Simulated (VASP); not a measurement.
# NbRh (P4/mmm) in VASP: a series of runs

NbRh is run at these levels: r2SCAN; tasks: single point.

All numbers are computed with VASP 6.6.1; they aren't measurements. Logs are shortened: lines on timing, memory, paths and dates and some standing lists are left out, and cuts for length are marked.

### 1 The cell of the first run

The structure is tetragonal, space group P4/mmm (No. 123). The conventional cell has a = 2.790 Å, b = 2.790 Å, c = 3.776 Å, α = 90.00°, β = 90.00°, γ = 90.00°. Within 3.6 Å of Nb (site symmetry 4/mmm) lie 8 Rh at 2.73 Å and 4 Nb at 2.79 Å. Within 3.6 Å of Rh (site symmetry 4/mmm) lie 8 Nb at 2.73 Å and 4 Rh at 2.79 Å.

### 2 Single point, r2SCAN

POSCAR reads:

```
NbRh
1.0
    2.7900048400      0.0000000000      0.0000000000
    0.0000000000      2.7900048400      0.0000000000
    0.0000000000      0.0000000000      3.7763882400
Nb Rh
1 1
Direct
    0.0000000000      0.0000000000      0.0000000000
    0.5000000000      0.5000000000      0.5000000000
```

INCAR.step1 reads:

```
ALGO = Normal
EDIFF = 1E-4
ENCUT = 520
GGA = PE
ISMEAR = -1
LASPH = T
LCHARG = F
LREAL = F
LWAVE = T
NBANDS = 21
NELM = 60
PREC = Accurate
SIGMA = 0.1
```

INCAR.step2 reads:

```
ALGO = Normal
EDIFF = 1E-6
ENCUT = 520
ISIF = 2
ISMEAR = -1
ISTART = 1
LASPH = T
LCHARG = F
LMIXTAU = T
LREAL = F
LWAVE = F
METAGGA = R2SCAN
NBANDS = 21
NELM = 60
PREC = Accurate
SIGMA = 0.1
```

KPOINTS reads:

```
k-points
0
Gamma
  12 12 9
```

Potentials or basis: VASP PAW PBE potentials, release 64 (Nb_sv, Rh_pv).

Run with:

```bash
$ cat potpaw_PBE.64/Nb_sv/POTCAR potpaw_PBE.64/Rh_pv/POTCAR > POTCAR
$ cp INCAR.step1 INCAR
$ mpirun -np 1 vasp_std > vasp.out
$ cp INCAR.step2 INCAR
$ mpirun -np 1 vasp_std > vasp.out
```

OUTCAR:

```text
EDIFF = 1E-6
   ENCUT = 520
   ISIF = 2
   ISMEAR = -1
   ISTART = 1
   LASPH = T
   LREAL = F
   METAGGA = R2SCAN
   NELM = 60
   PREC = Accurate

 ion  position               nearest neighbor table
   1  0.000  0.000  0.000-   2 2.73   2 2.73   2 2.73   2 2.73   2 2.73   2 2.73   2 2.73   2 2.73

   2  0.500  0.500  0.500-   1 2.73   1 2.73   1 2.73   1 2.73   1 2.73   1 2.73   1 2.73   1 2.73

  LATTYP: Found a simple tetragonal cell.
 ALAT       =     2.7900048400
 C/A-ratio  =     1.3535418240

  Lattice vectors:

 A1 = (   2.7900048400,   0.0000000000,   0.0000000000)
 A2 = (   0.0000000000,   2.7900048400,   0.0000000000)
 A3 = (   0.0000000000,   0.0000000000,   3.7763882400)

Analysis of symmetry for initial positions (statically):
=====================================================================
 Subroutine PRICEL returns:
 Original cell was already a primitive cell.

 Routine SETGRP: Setting up the symmetry group for a
 simple tetragonal supercell.

 Subroutine GETGRP returns: Found 16 space group operations
 (whereof 16 operations were pure point group operations)
 out of a pool of 16 trial point group operations.

The static configuration has the point symmetry D_4h.

Analysis of symmetry for dynamics (positions and initial velocities):
=====================================================================
 Subroutine PRICEL returns:
 Original cell was already a primitive cell.

 Routine SETGRP: Setting up the symmetry group for a
 simple tetragonal supercell.

 Subroutine GETGRP returns: Found 16 space group operations
 (whereof 16 operations were pure point group operations)
 out of a pool of 16 trial point group operations.

The dynamic configuration has the point symmetry D_4h.

 Subroutine INISYM returns: Found 16 space group operations
 (whereof 16 operations are pure point group operations),
 and found     1 'primitive' translations

----------------------------------------------------------------------------------------

                                     Primitive cell

  volume of cell :      29.3959

  direct lattice vectors                    reciprocal lattice vectors
     2.790004840  0.000000000  0.000000000     0.358422317  0.000000000  0.000000000
     0.000000000  2.790004840  0.000000000     0.000000000  0.358422317  0.000000000
     0.000000000  0.000000000  3.776388240     0.000000000  0.000000000  0.264803282

  length of vectors
     2.790004840  2.790004840  3.776388240     0.358422317  0.358422317  0.264803282

  position of ions in fractional coordinates (direct lattice)
     0.000000000  0.000000000  0.000000000
     0.500000000  0.500000000  0.500000000

  ion indices of the primitive-cell ions
   primitive index   ion index
                 1           1
                 2           2

----------------------------------------------------------------------------------------

 KPOINTS: k-points

Automatic generation of k-mesh.
 Grid dimensions read from file:
 generate k-points for:   12   12    9

 Generating k-lattice:

  Cartesian coordinates                     Fractional coordinates (reciprocal lattice)
     0.029868526  0.000000000  0.000000000     0.083333333  0.000000000  0.000000000
     0.000000000  0.029868526  0.000000000     0.000000000  0.083333333  0.000000000
     0.000000000  0.000000000  0.029422587     0.000000000  0.000000000  0.111111111

  Length of vectors
     0.029868526  0.029868526  0.029422587

  Shift w.r.t. Gamma in fractional coordinates (k-lattice)
     0.000000000  0.000000000  0.000000000

 Subroutine IBZKPT returns following result:
 ===========================================

 Found    140 irreducible k-points:

 Following reciprocal coordinates:
            Coordinates               Weight
  0.000000  0.000000  0.000000      1.000000
  0.083333  0.000000  0.000000      4.000000
  0.166667  0.000000  0.000000      4.000000
  0.250000  0.000000  0.000000      4.000000
  0.333333  0.000000  0.000000      4.000000
  0.416667  0.000000  0.000000      4.000000
[... 16 lines left out ...]
  0.333333  0.333333  0.000000      4.000000
  0.416667  0.333333  0.000000      8.000000
 [... further k-points ...]
   k-points           NKPTS =    140   k-points in BZ     NKDIM =    140   number of bands    NBANDS=     21
   number of dos      NEDOS =    301   number of ions     NIONS =      2
   total plane-waves  NPLWV =  16128
   dimension x,y,z NGX =    24 NGY =   24 NGZ =   28
   dimension x,y,z NGXF=    48 NGYF=   48 NGZF=   56
   ions per type =               1   1
   NGX,Y,Z   is equivalent  to a cutoff of  14.30, 14.30, 12.33 a.u.
   NGXF,Y,Z  is equivalent  to a cutoff of  28.60, 28.60, 24.65 a.u.
 SYSTEM =  unknown system
   PREC   = accura    normal or accurate (medium, high low for compatibility)
   ISTART =      1    job   : 0-new  1-cont  2-samecut
   ICHARG =      0    charge: 1-file 2-atom 10-const
   ISPIN  =      1    spin polarized calculation?
   LNONCOLLINEAR =      F non collinear calculations
   LSORBIT =      F    spin-orbit coupling
   LASPH  =      T    aspherical Exc in radial PAW
   ENCUT  =  520.0 eV  38.22 Ry    6.18 a.u.   5.19  5.19  7.02*2*pi/ulx,y,z
   NELM   =     60;   NELMIN=  2; NELMDL=  0     # of ELM steps
   EDIFF  = 0.1E-05   stopping-criterion for ELM
   LREAL  =      F    real-space projection
   EDIFFG = 0.1E-04   stopping-criterion for IOM
   NSW    =      0    number of steps for IOM
   IBRION =     -1    ionic relax: 0-MD 1-quasi-New 2-CG
   NFREE  =      0    steps in history (QN), initial steepest desc. (CG)
   ISIF   =      2    stress and relaxation
   ISYM   =      2    0-nonsym 1-usesym 2-fastsym
   POTIM  = 0.5000    time-step for ionic-motion
   TEBEG  =    0.0;   TEEND  =   0.0 temperature during run
   PSTRESS=    0.0 pullay stress
   NELECT =      28.0000    total number of electrons
   NUPDOWN=      -1.0000    fix difference up-down
   EMIN   =  10.00;   EMAX   =-10.00  energy-range for DOS
   EFERMI =   0.00;   METHOD = LEGACY
   ISMEAR =    -1;   SIGMA  =   0.10  broadening in eV -4-tet -1-fermi 0-gaus
   EFERMI_NEDOS =   21; number of points for ismear=-14 and -15
   IALGO  =     38    algorithm
   IMIX   =      4    mixing-type and parameters
     AMIX     =   0.40;   BMIX     =  1.00
     AMIX_MAG =   1.60;   BMIX_MAG =  1.00
  volume/ion in A,a.u.               =      14.70        99.19
  Fermi-wavevector in a.u.,A,eV,Ry     =   1.610764  3.043903 35.301153  2.594562
  Thomas-Fermi vector in A             =   2.706262
   LORBIT       =      0    0 simple, 1 ext, 2 COOP (PROOUT), +10 PAW based schemes
   METAGGA = R2SCAN    functional components
   LHFCALC =     F    Hartree Fock is set to
   AEXX    =    0.0000 exact exchange contribution
   IVDW    =     0    specifies the selected vdW correction
   LEPSILON=     F    determine dielectric tensor
   LRPA    =     F    only Hartree local field effects (RPA)
 non-spin polarized calculation
  energy-cutoff  :      520.00
  volume of cell :       29.40
 maximum number of plane-waves:       812
 NGX is ok and might be reduce to    24
   NGX = 11   NGY = 11   NGZ = 15

 number of electron      28.0000005 magnetization

 Free energy of the ion-electron system (eV)
  ---------------------------------------------------
  ext. energy  EPLUGINS =         0.00000000
  ---------------------------------------------------
  free energy    TOTEN  =       -49.82111168 eV

  energy without entropy =      -49.77102232  energy(sigma->0) =      -49.79606700

 E-fermi :  12.8386     XC(G=0): -14.8411

 val. band max:       12.8381335969   @ k =   0.4167   0.0833   0.3333
 cond. band min:      12.8523686554   @ k =   0.3333   0.1667   0.1111
 fundamental gap:      0.0142350585
 Fermi energy:        12.8386430470

 k-point     1 :       0.0000    0.0000    0.0000
  band No.  band energies     occupation
      1     -43.8628      2.00000
      2     -35.2416      2.00000
      3     -34.9720      2.00000
      4     -34.9720      2.00000
      5     -19.2240      2.00000
      6     -18.5777      2.00000
[... 13 lines left out ...]
     20      25.9507      0.00000
     21      25.9507      0.00000

 k-point     2 :       0.0833    0.0000    0.0000
  band No.  band energies     occupation
      1     -43.8530      2.00000
      2     -35.2389      2.00000
      3     -34.9918      2.00000
      4     -34.9701      2.00000
      5     -19.2178      2.00000
      6     -18.6684      2.00000
[... 13 lines left out ...]
     20      25.2446      0.00000
     21      26.4899      0.00000

 k-point     3 :       0.1667    0.0000    0.0000
  band No.  band energies     occupation
      1     -43.8263      2.00000
      2     -35.2313      2.00000
      3     -35.0456      2.00000
      4     -34.9650      2.00000
      5     -19.2008      2.00000
      6     -18.9112      2.00000
[... 13 lines left out ...]
     20      23.7206      0.00000
     21      27.8731      0.00000

 k-point     4 :       0.2500    0.0000    0.0000
  band No.  band energies     occupation
      1     -43.7895      2.00000
      2     -35.2210      2.00000
      3     -35.1184      2.00000
      4     -34.9581      2.00000
      5     -19.2318      2.00000
      6     -19.1776      2.00000
[... 13 lines left out ...]
     20      23.3393      0.00000
     21      27.5390      0.00000

 k-point     5 :       0.3333    0.0000    0.0000
  band No.  band energies     occupation
      1     -43.7524      2.00000
      2     -35.2107      2.00000
      3     -35.1905      2.00000
      4     -34.9511      2.00000
      5     -19.5408      2.00000
      6     -19.1542      2.00000
[... 13 lines left out ...]
     20      25.3840      0.00000
     21      26.7844      0.00000

 k-point     6 :       0.4167    0.0000    0.0000
  band No.  band energies     occupation
      1     -43.7251      2.00000
      2     -35.2428      2.00000
      3     -35.2032      2.00000
      4     -34.9460      2.00000
      5     -19.7605      2.00000
      6     -19.1371      2.00000
[... 13 lines left out ...]
     20      26.2045      0.00000
     21      27.3688      0.00000

 k-point     7 :       0.5000    0.0000    0.0000
  band No.  band energies     occupation
      1     -43.7150      2.00000
      2     -35.2619      2.00000
      3     -35.2004      2.00000
      4     -34.9442      2.00000
      5     -19.8396      2.00000
      6     -19.1308      2.00000
[... 13 lines left out ...]
     20      25.9650      0.00000
     21      28.6578      0.00000
[... 291 lines left out ...]
      1     -43.6771      2.00000
      2     -35.1933      2.00000
      3     -35.1797      2.00000
      4     -35.1006      2.00000
      5     -19.4487      2.00000
      6     -19.1084      2.00000
[... 13 lines left out ...]
     20      25.8840      0.00000
     21      25.9599      0.00000

 k-point    21 :       0.4167    0.2500    0.0000
  band No.  band energies     occupation
      1     -43.6492      2.00000
      2     -35.2328      2.00000
      3     -35.1865      2.00000
      4     -35.0964      2.00000
      5     -19.6582      2.00000
      6     -19.0797      2.00000
[... 13 lines left out ...]
     20      26.3430      0.00000
     21      26.9867      0.00000

 k-point    22 :       0.5000    0.2500    0.0000
  band No.  band energies     occupation
      1     -43.6390      2.00000
      2     -35.2522      2.00000
      3     -35.1840      2.00000
      4     -35.0948      2.00000
      5     -19.7339      2.00000
      6     -19.0690      2.00000
[... 13 lines left out ...]
     20      26.4816      0.00000
     21      27.7019      0.00000

 k-point    23 :       0.3333    0.3333    0.0000
  band No.  band energies     occupation
      1     -43.6389      2.00000
      2     -35.1846      2.00000
      3     -35.1757      2.00000
      4     -35.1731      2.00000
      5     -19.4199      2.00000
      6     -19.3796      2.00000
[... 13 lines left out ...]
     20      25.6623      0.00000
     21      26.0695      0.00000

 k-point    24 :       0.4167    0.3333    0.0000
  band No.  band energies     occupation
      1     -43.6107      2.00000
      2     -35.2280      2.00000
      3     -35.1782      2.00000
      4     -35.1706      2.00000
      5     -19.6066      2.00000
      6     -19.3643      2.00000
[... 13 lines left out ...]
     20      26.0553      0.00000
     21      26.2546      0.00000

 [... further k-points ...]

------------------------ aborting loop because EDIFF is reached ----------------------------------------

  FORCE on cell =-STRESS in cart. coord.  units (eV):
  Direction    XX          YY          ZZ          XY          YZ          ZX
  --------------------------------------------------------------------------------------
  -------------------------------------------------------------------------------------
  Total        3.1127171      3.1127171      3.2499200      0.0000000      0.0000000     -0.0000000
  in kB      169.6538334    169.6538334    177.1318656      0.0000000      0.0000000     -0.0000000
  external PRESSURE =     172.1465108 kB  Pullay stress =       0.0000000 kB

 VOLUME and BASIS-vectors are now :
 -----------------------------------------------------------------------------
  energy-cutoff  :      520.00
  volume of cell :       29.40
      direct lattice vectors                 reciprocal lattice vectors
     2.790004840  0.000000000  0.000000000     0.358422317  0.000000000  0.000000000
     0.000000000  2.790004840  0.000000000     0.000000000  0.358422317  0.000000000
     0.000000000  0.000000000  3.776388240     0.000000000  0.000000000  0.264803282

 POSITION                                       TOTAL-FORCE (eV/Angst)
 -----------------------------------------------------------------------------------
      0.00000      0.00000      0.00000         0.000000      0.000000      0.000000
      1.39500      1.39500      1.88819         0.000000      0.000000      0.000000
 -----------------------------------------------------------------------------------
    total drift:                                0.000000      0.000000     -0.000000

  FREE ENERGIE OF THE ION-ELECTRON SYSTEM (eV)
  ---------------------------------------------------
  free  energy   TOTEN  =       -49.8211116796 eV

  energy  without entropy=      -49.7710223197  energy(sigma->0) =      -49.79606700
```

Run time: 4.3 min. Hardware: 1 thread of Intel Xeon 8259CL, shared host; peak memory 0.22 GiB.

What came out:

```yaml
Free_energy: -49.8211 eV
Pressure: 17.2 GPa
Band_gap_on_the_k_mesh: zero (bands 14 and 15 overlap by 5.24 eV)
```

Caveat: the cell stands under pressure; the PAW data sets were made with another functional, which shifts forces and pressure a little.

### 3 Single point, r2SCAN

This run uses another cell than the first one, of 15.01 Å³/atom.

POSCAR reads:

```
NbRh
1.0
    2.8096534100      0.0000000000      0.0000000000
    0.0000000000      2.8096534100      0.0000000000
    0.0000000000      0.0000000000      3.8029834000
Nb Rh
1 1
Direct
    0.0000000000      0.0000000000      0.0000000000
    0.5000000000      0.5000000000      0.5000000000
```

INCAR.step1 reads:

```
SYSTEM = NbRh
ALGO = Normal
EDIFF = 1E-4
ENCUT = 520
GGA = PE
ISMEAR = -1
LASPH = .TRUE.
LCHARG = .FALSE.
LREAL = .FALSE.
LWAVE = .TRUE.
NBANDS = 21
NELM = 80
PREC = Accurate
SIGMA = 0.1
```

INCAR.step2 reads:

```
SYSTEM = NbRh
ALGO = Normal
EDIFF = 1E-6
ENCUT = 520
ISIF = 2
ISMEAR = -1
ISTART = 1
LASPH = .TRUE.
LCHARG = .TRUE.
LELF = .TRUE.
LMIXTAU = .TRUE.
LREAL = .FALSE.
LVHAR = .TRUE.
LWAVE = .FALSE.
METAGGA = R2SCAN
NBANDS = 21
NELM = 80
PREC = Accurate
SIGMA = 0.1
```

KPOINTS reads:

```
k-points
0
G
  12 12 9
  0 0 0
```

Potentials or basis: VASP PAW PBE potentials, release 64 (Nb_sv, Rh_pv).

Run with:

```bash
$ cat potpaw_PBE.64/Nb_sv/POTCAR potpaw_PBE.64/Rh_pv/POTCAR > POTCAR
$ cp INCAR.step1 INCAR
$ mpirun -np 1 vasp_std > vasp.out
$ cp INCAR.step2 INCAR
$ mpirun -np 1 vasp_std > vasp.out
```

Run time: 4.1 min. Hardware: 1 thread of Intel Xeon 8259CL, shared host; peak memory 0.22 GiB.

The run converged. Its results:

| Item | Value |
| --- | --- |
| Free energy | -49.8760 eV |
| Pressure | 11.0 GPa |
| Band gap on the k mesh | zero (bands 14 and 15 overlap by 5.10 eV) |

Stress tensor (GPa, compression positive):
```
10.88  0.00  0.00
 0.00 10.88  0.00
 0.00  0.00 11.15
```

Levels at points of the mesh, in eV from the Fermi level:
| k point | band 10 | band 11 | band 12 | band 13 | band 14 | band 15 | band 16 | band 17 | band 18 | band 19 |
| --- | --- | --- | --- | --- | --- | --- | --- | --- | --- | --- |
| (0.00, 0.00, 0.00) | -5.46 | -2.47 | -2.47 | -1.13 | -0.77 | 1.26 | 4.45 | 4.45 | 4.62 | 4.83 |
| (0.50, 0.00, 0.00) | -3.38 | -3.15 | -2.03 | -1.82 | -1.56 | -1.46 | 1.44 | 2.89 | 3.05 | 7.75 |
| (0.50, 0.50, 0.00) | -5.40 | -5.40 | 0.68 | 1.54 | 3.64 | 3.64 | 3.89 | 3.89 | 4.20 | 6.43 |

Caveat: the cell stands under pressure; the PAW data sets were made with another functional, which shifts forces and pressure a little.

[end of part 1 of 2]
